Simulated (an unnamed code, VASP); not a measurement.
# H: VASP beside the unnamed code

One calculation is typed for both programs; each brings its own data sets. How far apart do they land? The structure shown is the start of the unnamed-code relaxation below; VASP solves that cell, so the two are compared at the walk's first step.

Calculated with the unnamed code; plane waves, with VASP 6.6.1 beside it; PBEsol.

## 1. Set-up

Symmetry: Cmcm, No. 63, orthorhombic system. Conventional cell: a = 3.497 Å, b = 5.330 Å, c = 6.789 Å, α = 90.00°, β = 90.00°, γ = 90.00°. Nearest to H lie 1 H at 0.73 Å.

## 2. The unnamed code: relaxation, PBEsol

The unnamed code runs on its default PAW (the set named soft_2) files.

The two programs are compared at the cell with which this relaxation starts, whose forces are those of its first step.

input.yaml

```yaml
crystal:
  lattice:
    - [1.7486814881, -2.6651061836, 0.0]
    - [1.7486814881, 2.6651061836, 0.0]
    - [0.0, 0.0, 6.7886125793]
  atoms:
    - { symbol: H, position: [0.5582006912, 0.4417993088, 0.9712866869] }
    - { symbol: H, position: [0.4417993088, 0.5582006912, 0.0287133131] }
    - { symbol: H, position: [0.4417993088, 0.5582006912, 0.4712866869] }
    - { symbol: H, position: [0.5582006912, 0.4417993088, 0.5287133131] }
kpoints:
  mp_grid: { grid: [8, 8, 4] }
hamiltonian:
  xc: pbesol
scf:
  occupations: { method: gaussian, width: 0.02 }
output:
  forces: true
  stress: true
  eigenvalues: true
relax:
  adjacent_minimum: "off"
  f_tol: 0.001
  max_steps: 60
  cell: { stress_tol: 0.02, fix: [volume] }
```

Run with:

```
dft run input.yaml --threads 4 --pin off --max-ram 8192MiB --backend cpu --events-out ev --progress --plain --runs-dir out
```

Numbers of over 12 decimals in the logs are rounded to 6 here.

What it wrote:

```text
Engine: dft, aarch64-unknown-linux-gnu
Pseudopotentials: kind: paw
Pseudopotential: H, paw, valence charge 1, recommended cutoff 420 eV (normal), H.paw
Functional definition: PBEsol
  exchange = pbesol_x
  correlation = pbesol_c
Crystal: 4 atoms, lattice volume = 63.276 Å³
Basis set: ecut = 420 eV, 1243 PW (Γ), exchange–correlation on 48×48×96 points (8 copies of the dense FFT grid, shifted against one another)
Bands: 6, of which v1, the nominal top of the filled ones, is band 2 counted from 1 (1 counted from 0)
Symmetry: 8 space group operations
Space group: Cmcm (ITA 63), of the structure as read, at distance tolerance 4.0e-5 Å
k-points: 63 of 256
Non-local potential: H, projectors of the file, l = 0: 2, l = 1: 1
PAW form: soft (Blöchl's): semilocal exchange-correlation on the pseudo side does not see the compensation charge
PAW one-centre angular grid: H, 110 points (default); XC on 64 Gauss nodes
Initial density: superposition of atomic densities (neutral atoms: chi_scale 0, normalization atom), corrected by the library's trained network
Initial wavefunctions: pseudopotential atomic-orbital guess
Functional: x = pbesol(κ = 0.804, μ = 0.123457), c = pbesol(β = 0.046)
SCF iter   1: F=—  HF=-62.436540 eV  |F-HF|=—  |Δ(HF+E_count)|=         —  Δρ=3.12e-3  dr2=4.23e-3  ethr=1.77e-3  ⟨swp⟩=3.8  Hψ=3080  notcnv=0
preconditioner: auto → none  [insulator: Δε(μ)=8.622 eV  Ē_g=12.624 eV  σ=0.020 eV  W_gap=1.00  n_scr=2 (ndim 8)  ℏωp=9.3 eV  f_vac=0.188  D(μ)=0.00/eV (n_scr^D=0)  ε∞_Penn≈1.5]
SCF iter   2: F=—  HF=-62.435800 eV  |F-HF|=—  |Δ(HF+E_count)|=   7.39e-4  Δρ=1.06e-3  dr2=4.49e-4  ethr=1.06e-4  ⟨swp⟩=2.3  Hψ=1160  notcnv=0
SCF iter   3: F=—  HF=-62.435850 eV  |F-HF|=—  |Δ(HF+E_count)|=   4.92e-5  Δρ=9.31e-5  dr2=2.04e-6  ethr=1.12e-5  ⟨swp⟩=3.0  Hψ=755  notcnv=0
SCF iter   4: F=—  HF=-62.435850 eV  |F-HF|=—  |Δ(HF+E_count)|=   9.41e-8  Δρ=7.20e-6  dr2=1.67e-8  ethr=5.11e-8  ⟨swp⟩=2.0  Hψ=717  notcnv=0
iter 5 did not close the SCF: its close was put off for the readings that it lacked (scf_convergence_deferred on its scf_iter line)
SCF iter   5: F=-62.435850 eV  HF=-62.435850 eV  |F-HF|=1.49e-9  |Δ(HF+E_count)|=   8.10e-8  Δρ=3.65e-7  dr2=5.90e-11  ethr=4.16e-10  ⟨swp⟩=2.4  Hψ=504  notcnv=0
SCF iter   6: F=-62.435850 eV  HF=-62.435850 eV  |F-HF|=2.05e-12  |Δ(HF+E_count)|=   1.56e-9  Δρ=4.84e-8  dr2=1.13e-12  ethr=1.48e-12  ⟨swp⟩=1.0  Hψ=1071  notcnv=0
SCF 1 converged in 6 iterations: F = -62.435850 eV  dr2 = 1.13e-12
  greatest PAW one-centre occupation: 0.376 electrons in one spin orbital (limit 2), on the H atom at site 3 (counted from 0), in its partial waves of l = 0
relax step   1: F+E_penalty+E_count = -62.43584985 eV  Δ(F+E_penalty+E_count) = +0.000e0 eV  max|allowed force component| = 8.020e-1 eV/Å  Δτ_max = 0.0000 Å  P = +1.219 GPa  Ω = 63.276 Å³  fix = [volume]  reactions: volume +1.219 GPa  (6 SCF iters, dr2 threshold 1.00e-7 eV, accepted)
[...]
relax step   2: F+E_penalty+E_count = -62.45980280 eV  Δ(F+E_penalty+E_count) = -2.395e-2 eV  max|allowed force component| = 6.933e-2 eV/Å  Δτ_max = 0.0118 Å  P = +0.152 GPa  Ω = 63.276 Å³  energy of the carried Pulay correction = +3.535e-16 eV  fix = [volume]  reactions: volume +0.152 GPa  (5 SCF iters, dr2 threshold 4.00e-7 eV, accepted)
[...]
relax step   4: F+E_penalty+E_count = -62.46000554 eV  Δ(F+E_penalty+E_count) = -3.550e-6 eV  max|allowed force component| = 6.575e-4 eV/Å  Δτ_max = 0.0004 Å  P = +0.048 GPa  Ω = 63.276 Å³  energy of the carried Pulay correction = -8.417e-18 eV  fix = [volume]  reactions: volume +0.048 GPa  (3 SCF iters, dr2 threshold 1.59e-9 eV, accepted)
[...]
relax step   5: F+E_penalty+E_count = -62.46001079 eV  Δ(F+E_penalty+E_count) = -5.249e-6 eV  max|allowed force component| = 4.376e-3 eV/Å  Δτ_max = 0.0018 Å  P = +0.041 GPa  Ω = 63.276 Å³  fix = [volume]  reactions: volume +0.041 GPa  (4 SCF iters, accepted)
[...]
relax step   6: F+E_penalty+E_count = -62.46001609 eV  Δ(F+E_penalty+E_count) = -5.294e-6 eV  max|allowed force component| = 3.145e-4 eV/Å  Δτ_max = 0.0019 Å  P = +0.047 GPa  Ω = 63.276 Å³  energy of the carried Pulay correction = -2.525e-17 eV  fix = [volume]  reactions: volume +0.047 GPa  (4 SCF iters, dr2 threshold 1.20e-9 eV, accepted)
[...]
relax step   7: F+E_penalty+E_count = -62.46001760 eV  Δ(F+E_penalty+E_count) = -1.514e-6 eV  max|allowed force component| = 9.389e-4 eV/Å  Δτ_max = 0.0011 Å  P = +0.046 GPa  Ω = 63.276 Å³  energy of the carried Pulay correction = -3.367e-17 eV  fix = [volume]  reactions: volume +0.046 GPa  (5 SCF iters, accepted)
[...]
relax step   8: F+E_penalty+E_count = -62.46001123 eV  Δ(F+E_penalty+E_count) = +6.373e-6 eV  max|allowed force component| = 8.339e-4 eV/Å  Δτ_max = 0.0000 Å  P = +0.045 GPa  Ω = 63.276 Å³  fix = [volume]  reactions: volume +0.045 GPa  stress off target by 5.05e-3 GPa on what of the cell is left free  SCF on the basis re-selected at this cell (its energy is not comparable with the rows above)  (5 SCF iters)
basis re-selected at this cell: Δ(F+E_penalty+E_count) = +6.373e-6 eV, ΔP = -0.001 GPa vs the last step (what re-selecting the basis moved, of the pressure what is left beyond the Pulay correction that the steps carried, after the strain that the cell walked since its last selection, with what the two solves' SCF thresholds leave and, on support functions, any second-order correction that the steps lacked; it is no m [...]
SCF converged after 5 iterations
Free energy (F): -62.460011 eV
Harris-Foulkes:  -62.460011 eV  (|F-HF|=1.96e-11)
Internal energy: -62.460011 eV  (E = F + TS)
E sigma→0 (E₀):  -62.460011 eV
Fermi energy:    -4.048031 eV
--- Per-component energies (eV) ---
  E_band       = -36.017433
  E_kinetic    = 52.605994
  E_local      = -97.101510  (includes V_loc(G=0)·N_el)
  E_nonlocal   = 6.522223
  E_hartree    = 24.276150
  E_xc         = -33.928788
  E_vxc        = -43.950826  (∫ρ·V_xc dr)
  E_paw        = -2.091810  (= ΣΔE_a)
  E_vpaw       = -2.640715  (= ΣTr[D̂ρ^β])
  E_aug_tail   = -0.004894  (compensation charges beyond the density's cutoff)
  E_ewald      = -12.737377
  E_smearing   = -0.000000  (= −TS)
  E_closure    = 0.000000  (closes the sum)
  Σ components = -62.460011   (vs F -62.460011, Δ=0.00e0)
--- Forces (eV/Å), atoms counted from 1 ---
  atom   1  H     -0.00000000     0.00083394     0.00036740
  atom   2  H      0.00000000    -0.00083394    -0.00036740
  atom   3  H      0.00000000    -0.00083394     0.00036740
  atom   4  H     -0.00000000     0.00083394    -0.00036740
  max |Σ_I F_I| component: 5.42e-20 eV/Å
--- Stress (GPa, compression-positive) ---
        0.047623      -0.000000       0.000000
       -0.000000       0.047194      -0.000000
        0.000000      -0.000000       0.039827
  P = ⅓ Tr σ = 0.0449 GPa (0.449 kbar)
--- Band table (eV; the first three rows and the last of 63) ---
  k-point 0: bands = ["-10.0179", "-9.4707", "0.2165", "3.4314", "6.6858", "7.7321"]
  k-point 1: bands = ["-9.9456", "-9.5597", "0.5921", "2.8051", "6.8174", "7.5181"]
  k-point 2: bands = ["-9.7607", "-9.7607", "1.5890", "1.5890", "7.1338", "7.1338"]
  k-point 62: bands = ["-8.4927", "-8.4927", "1.0821", "1.0821", "5.8727", "5.8727"]
--- Relaxed structure (7 steps of the walk, 7 accepted, 1 SCFs on fresh bases) ---
  F+E_penalty+E_count = -62.46001123 eV   max|allowed force component| = 8.339e-4 eV/Å   (the final SCF, on the basis selected at the relaxed cell)
  cell:  # Å, volume = 63.2756 Å³
    - [1.747159, -2.674499, 0.0]
    - [1.747159, 2.674499, 0.0]
    - [0.0, 0.0, 6.770667]
  atoms:
    - { symbol: H, position: [0.560731, 0.439269, 0.971022] }
    - { symbol: H, position: [0.439269, 0.560731, 0.028978] }
    - { symbol: H, position: [0.439269, 0.560731, 0.471022] }
    - { symbol: H, position: [0.560731, 0.439269, 0.528978] }
```

It took 3 s on 4 threads of Arm Neoverse V2, shared host; peak memory 0.3 GiB.

## 3. VASP: single point, PBEsol, start cell, pair 1

The same cell, functional, mesh and smearing now go to VASP, with its own data sets.

Lines of VASP's logs that name or quote its potential files are left out.

INCAR

```
SYSTEM = H
PREC = Accurate
ENCUT = 400
EDIFF = 1E-06
NELM = 120
ISMEAR = 0
SIGMA = 0.02
LREAL = .FALSE.
ALGO = Normal
GGA = PS
NBANDS = 8
LORBIT = 11
LWAVE = .FALSE.
LCHARG = .FALSE.
ISIF = 2
LASPH = .TRUE.
GGA_COMPAT = .FALSE.
EFERMI = MIDGAP
```

POSCAR

```
H
1.0
    1.7486810000     -2.6651060000      0.0000000000
    1.7486810000      2.6651060000      0.0000000000
    0.0000000000      0.0000000000      6.7886130000
H
4
Direct
    0.5582006870      0.4417993130      0.9712866236
    0.4417993130      0.5582006870      0.0287133764
    0.4417993130      0.5582006870      0.4712866973
    0.5582006870      0.4417993130      0.5287133027
```

KPOINTS

```
Automatic mesh
0
Gamma
8 8 4
0 0 0
```

The projector-augmented-wave data sets are H (PBE family, release 64).

Run with:

```
mpirun -np 1 vasp_std
```

What it wrote:

```text
[banner, memory and clock lines left out]
running    1 mpi-ranks, on    1 nodes
 distrk:  each k-point on    1 cores,    1 groups
 distr:  one band on    1 cores,    1 groups

 POSCAR found type information on POSCAR H
 POSCAR found :  1 types and       4 ions
|                                                                             |
|               ----> ADVICE to this user running VASP <----                  |
|                                                                             |
|     You enforced a specific xc type in the INCAR file but a different       |
|     [... a line on the potential file left out ...]
|     I HOPE YOU KNOW WHAT YOU ARE DOING!                                     |
|                                                                             |

 LDA part: xc-table for (Slater+PW92), standard interpolation
 POSCAR, INCAR and KPOINTS ok, starting setup
 FFT: planning ... GRIDC
 FFT: planning ... GRID_SOFT
 FFT: planning ... GRID
 WAVECAR not read
 entering main loop
       N       E                     dE             d eps       ncg     rms          rms(c)
DAV:   1    -0.787546870893E+01   -0.78755E+01   -0.13595E+03  1008   0.275E+02
DAV:   2    -0.140797627042E+02   -0.62043E+01   -0.62043E+01  1496   0.433E+01
DAV:   3    -0.141685815938E+02   -0.88819E-01   -0.88819E-01  1128   0.539E+00
DAV:   4    -0.141687921369E+02   -0.21054E-03   -0.21054E-03  1520   0.300E-01
DAV:   5    -0.141687924966E+02   -0.35963E-06   -0.35963E-06  1160   0.811E-03    0.625E+00
DAV:   6    -0.133607392584E+02    0.80805E+00   -0.44910E-01  1160   0.284E+00    0.339E+00
DAV:   7    -0.129905240435E+02    0.37022E+00   -0.85893E-01  1160   0.412E+00    0.378E-01
DAV:   8    -0.130056571337E+02   -0.15133E-01   -0.12774E-02  1112   0.506E-01    0.192E-01
DAV:   9    -0.130046490849E+02    0.10080E-02   -0.23287E-03  1144   0.226E-01    0.259E-02
DAV:  10    -0.130047500515E+02   -0.10097E-03   -0.12531E-04  1128   0.689E-02    0.154E-02
DAV:  11    -0.130047561381E+02   -0.60866E-05   -0.77194E-06  1280   0.167E-02    0.950E-04
DAV:  12    -0.130047567180E+02   -0.57993E-06   -0.64294E-07  1144   0.565E-03
   1 F= -.13004757E+02 E0= -.13004757E+02  d E =0.000000E+00
```

From OUTCAR (step 3):

```text
ion  position               nearest neighbor table
   1  0.558  0.442  0.971-   2 0.73
   2  0.442  0.558  0.029-   1 0.73
   3  0.442  0.558  0.471-   4 0.73
   4  0.558  0.442  0.529-   3 0.73

  LATTYP: Found a base centered orthorhombic cell.
 ALAT       =     3.4973620000
 B/A-ratio  =     1.5240664249
 C/A-ratio  =     1.9410667240

 Subroutine GETGRP returns: Found  8 space group operations
 (whereof  4 operations were pure point group operations)

The static configuration has the point symmetry C_2h.
 The point group associated with its full space group is D_2h.

 Found     63 irreducible k-points:

   k-points           NKPTS =     63   k-points in BZ     NKDIM =     63   number of bands    NBANDS=      8

   dimension x,y,z NGX =    24 NGY =   24 NGZ =   48
   dimension x,y,z NGXF=    48 NGYF=   48 NGZF=   96

   ENCUT  =  400.0 eV  29.40 Ry    5.42 a.u.   5.20  5.20 11.07*2*pi/ulx,y,z

   NELECT =       4.0000    total number of electrons

 k-points in reciprocal lattice and weights: Automatic mesh
   0.00000000  0.00000000  0.00000000       0.004
   0.12500000 -0.00000000  0.00000000       0.016
   0.25000000 -0.00000000  0.00000000       0.016
   0.37500000  0.00000000  0.00000000       0.016
   0.50000000 -0.00000000  0.00000000       0.008
   0.12500000  0.12500000  0.00000000       0.008
   0.25000000  0.12500000  0.00000000       0.016
   0.37500000  0.12500000  0.00000000       0.016
   0.50000000  0.12500000  0.00000000       0.016
[...]
-0.37500000  0.37500000  0.50000000       0.008
   0.50000000  0.50000000  0.50000000       0.004

 average (electrostatic) potential at core
       1 -40.1019       2 -40.1019       3 -40.1019       4 -40.1019

 E-fermi :  -4.2671

 k-point     1 :       0.0000    0.0000    0.0000
  band No.  band energies     occupation
      1     -10.2676      2.00000
      2      -9.7469      2.00000
      3       0.0883      0.00000
      4       3.1749      0.00000
      5       6.6686      0.00000
      6       7.4789      0.00000
      7       9.1085      0.00000
    ...

 k-point     2 :       0.1250   -0.0000    0.0000
  band No.  band energies     occupation
      1     -10.1465      2.00000
      2      -9.6411      2.00000
      3       0.3364      0.00000
      4       2.9670      0.00000
      5       6.0741      0.00000
      6       7.3758      0.00000
      7       8.2241      0.00000
    ...

 k-point     3 :       0.2500   -0.0000    0.0000
  band No.  band energies     occupation
      1      -9.8310      2.00000
      2      -9.3727      2.00000
      3       1.0162      0.00000
      4       2.3141      0.00000
      5       4.5279      0.00000
      6       7.1624      0.00000
      7       7.7283      0.00000
    ...

  Total       -0.2095556      0.7692508      0.1675070      0.0000000      0.0000000      0.0000000
  in kB       -5.3060789     19.4779120      4.2413830      0.0000000      0.0000000      0.0000000
  external PRESSURE =       6.1377387 kB  Pullay stress =       0.0000000 kB

  energy-cutoff  :      400.00
  volume of cell :       63.28
      direct lattice vectors                 reciprocal lattice vectors
     1.748681000 -2.665106000  0.000000000     0.285929795 -0.187609799  0.000000000
     1.748681000  2.665106000  0.000000000     0.285929795  0.187609799  0.000000000
     0.000000000  0.000000000  6.788613000     0.000000000  0.000000000  0.147305495

 POSITION                                       TOTAL-FORCE (eV/Angst)
 -----------------------------------------------------------------------------------
      1.74868     -0.31022      6.59369         0.000000     -0.817203     -0.513126
      1.74868      0.31022      0.19492         0.000000      0.817203      0.513126
      1.74868      0.31022      3.19938         0.000000      0.817203     -0.513126
      1.74868     -0.31022      3.58923         0.000000     -0.817203      0.513126
 -----------------------------------------------------------------------------------
    total drift:                                0.000000     -0.000001     -0.000066

  FREE ENERGIE OF THE ION-ELECTRON SYSTEM (eV)
  ---------------------------------------------------
  free  energy   TOTEN  =       -13.0047567180 eV

  energy  without entropy=      -13.0047567180  energy(sigma->0) =      -13.00475672

 total charge
# of ion       s       p       d       tot
------------------------------------------
    1        0.617   0.029   0.000   0.647
    2        0.617   0.029   0.000   0.647
    3        0.617   0.029   0.000   0.647
    4        0.617   0.029   0.000   0.647
--------------------------------------------------
tot          2.468   0.118   0.000   2.586

[... 3 further parts left out ...]
```

The run ends at a pressure of 0.61 GPa, with forces up to 0.96 eV/Å.

## 4. Differences

Known differences besides the potentials themselves: the cutoff is 420 eV in the unnamed code and 400 eV in VASP. Total energies have different zeros and are not compared.

Forces (eV/Å; atoms numbered as in POSCAR):

```csv
atom,"unnamed code x, y, z","VASP x, y, z"
H1,"0.000, -0.802, -0.504","0.000, -0.817, -0.513"
H2,"0.000, 0.802, 0.504","0.000, 0.817, 0.513"
H3,"0.000, 0.802, -0.504","0.000, 0.817, -0.513"
H4,"0.000, -0.802, 0.504","0.000, -0.817, 0.513"
```

The forces differ by 10 meV/Å r.m.s., which is 1.9 % of the r.m.s. force of 0.557 eV/Å (both taken over all components).

## 5. The unnamed code: relaxation, PBEsol

The two programs are compared at the cell with which this relaxation starts, whose forces are those of its first step. The cell compared in this pair holds 68.20 Å³, against 63.28 Å³ for the pair before.

The structure compared here is the start of the unnamed-code relaxation; VASP solves that cell, so the two are compared at the walk's first step.

input.yaml, as its differences from that of step 2:

```diff
@@ -2,5 +2,5 @@
   lattice:
-    - [1.7486814881, -2.6651061836, 0.0]
-    - [1.7486814881, 2.6651061836, 0.0]
-    - [0.0, 0.0, 6.7886125793]
+    - [1.7928905886, -2.7324837751, 0.0]
+    - [1.7928905886, 2.7324837751, 0.0]
+    - [0.0, 0.0, 6.9602381483]
   atoms:
```

Run with:

```
dft run input.yaml --threads 4 --pin off --max-ram 8192MiB --backend cpu --events-out ev --progress --plain --runs-dir out
```

What it wrote:

```text
[...]
Crystal: 4 atoms, lattice volume = 68.197 Å³
Basis set: ecut = 420 eV, 1327 PW (Γ), exchange–correlation on 48×48×96 points (8 copies of the dense FFT grid, shifted against one another)
Bands: 6, of which v1, the nominal top of the filled ones, is band 2 counted from 1 (1 counted from 0)
Symmetry: 8 space group operations
[...]
k-points: 63 of 256
[...]
--- Relaxed structure (8 steps of the walk, 8 accepted, 1 SCFs on fresh bases) ---
[...]
cell:  # Å, volume = 68.1970 Å³
    - [1.796786, -2.725175, 0]
    - [1.796786, 2.725175, 0]
    - [0, 0, 6.963773]
  atoms:
    - { symbol: H, position: [0.559644, 0.440356, 0.971889] }
    - { symbol: H, position: [0.440356, 0.559644, 0.028111] }
    - { symbol: H, position: [0.440356, 0.559644, 0.471889] }
    - { symbol: H, position: [0.559644, 0.440356, 0.528111] }
[key lines of the parts left out:]
SCF converged after 4 iterations
Free energy (F): -62.460885 eV
Fermi energy:    -4.152330 eV
P = ⅓ Tr σ = 0.0146 GPa (0.146 kbar)
```

Elapsed: 4 s, on 4 threads of Arm Neoverse V2, shared host; peak memory 0.31 GiB.

(Continued in part 2 of 2.)

[Lines on the potential files, build, host, timing and source positions are cut from VASP's logs without a mark.]

[Logs are printed without paths, hosts, clocks, repeated set-up lines and the standing remarks that a program may print on its own settings, such as how far it seeks lower states.]

[Hosts, paths, dates, database ids (printed as entryN), source tags and the programs' standing remarks are cut or masked in the printed files.]

[VASP runs that did not converge can be left out without a line of their own.]
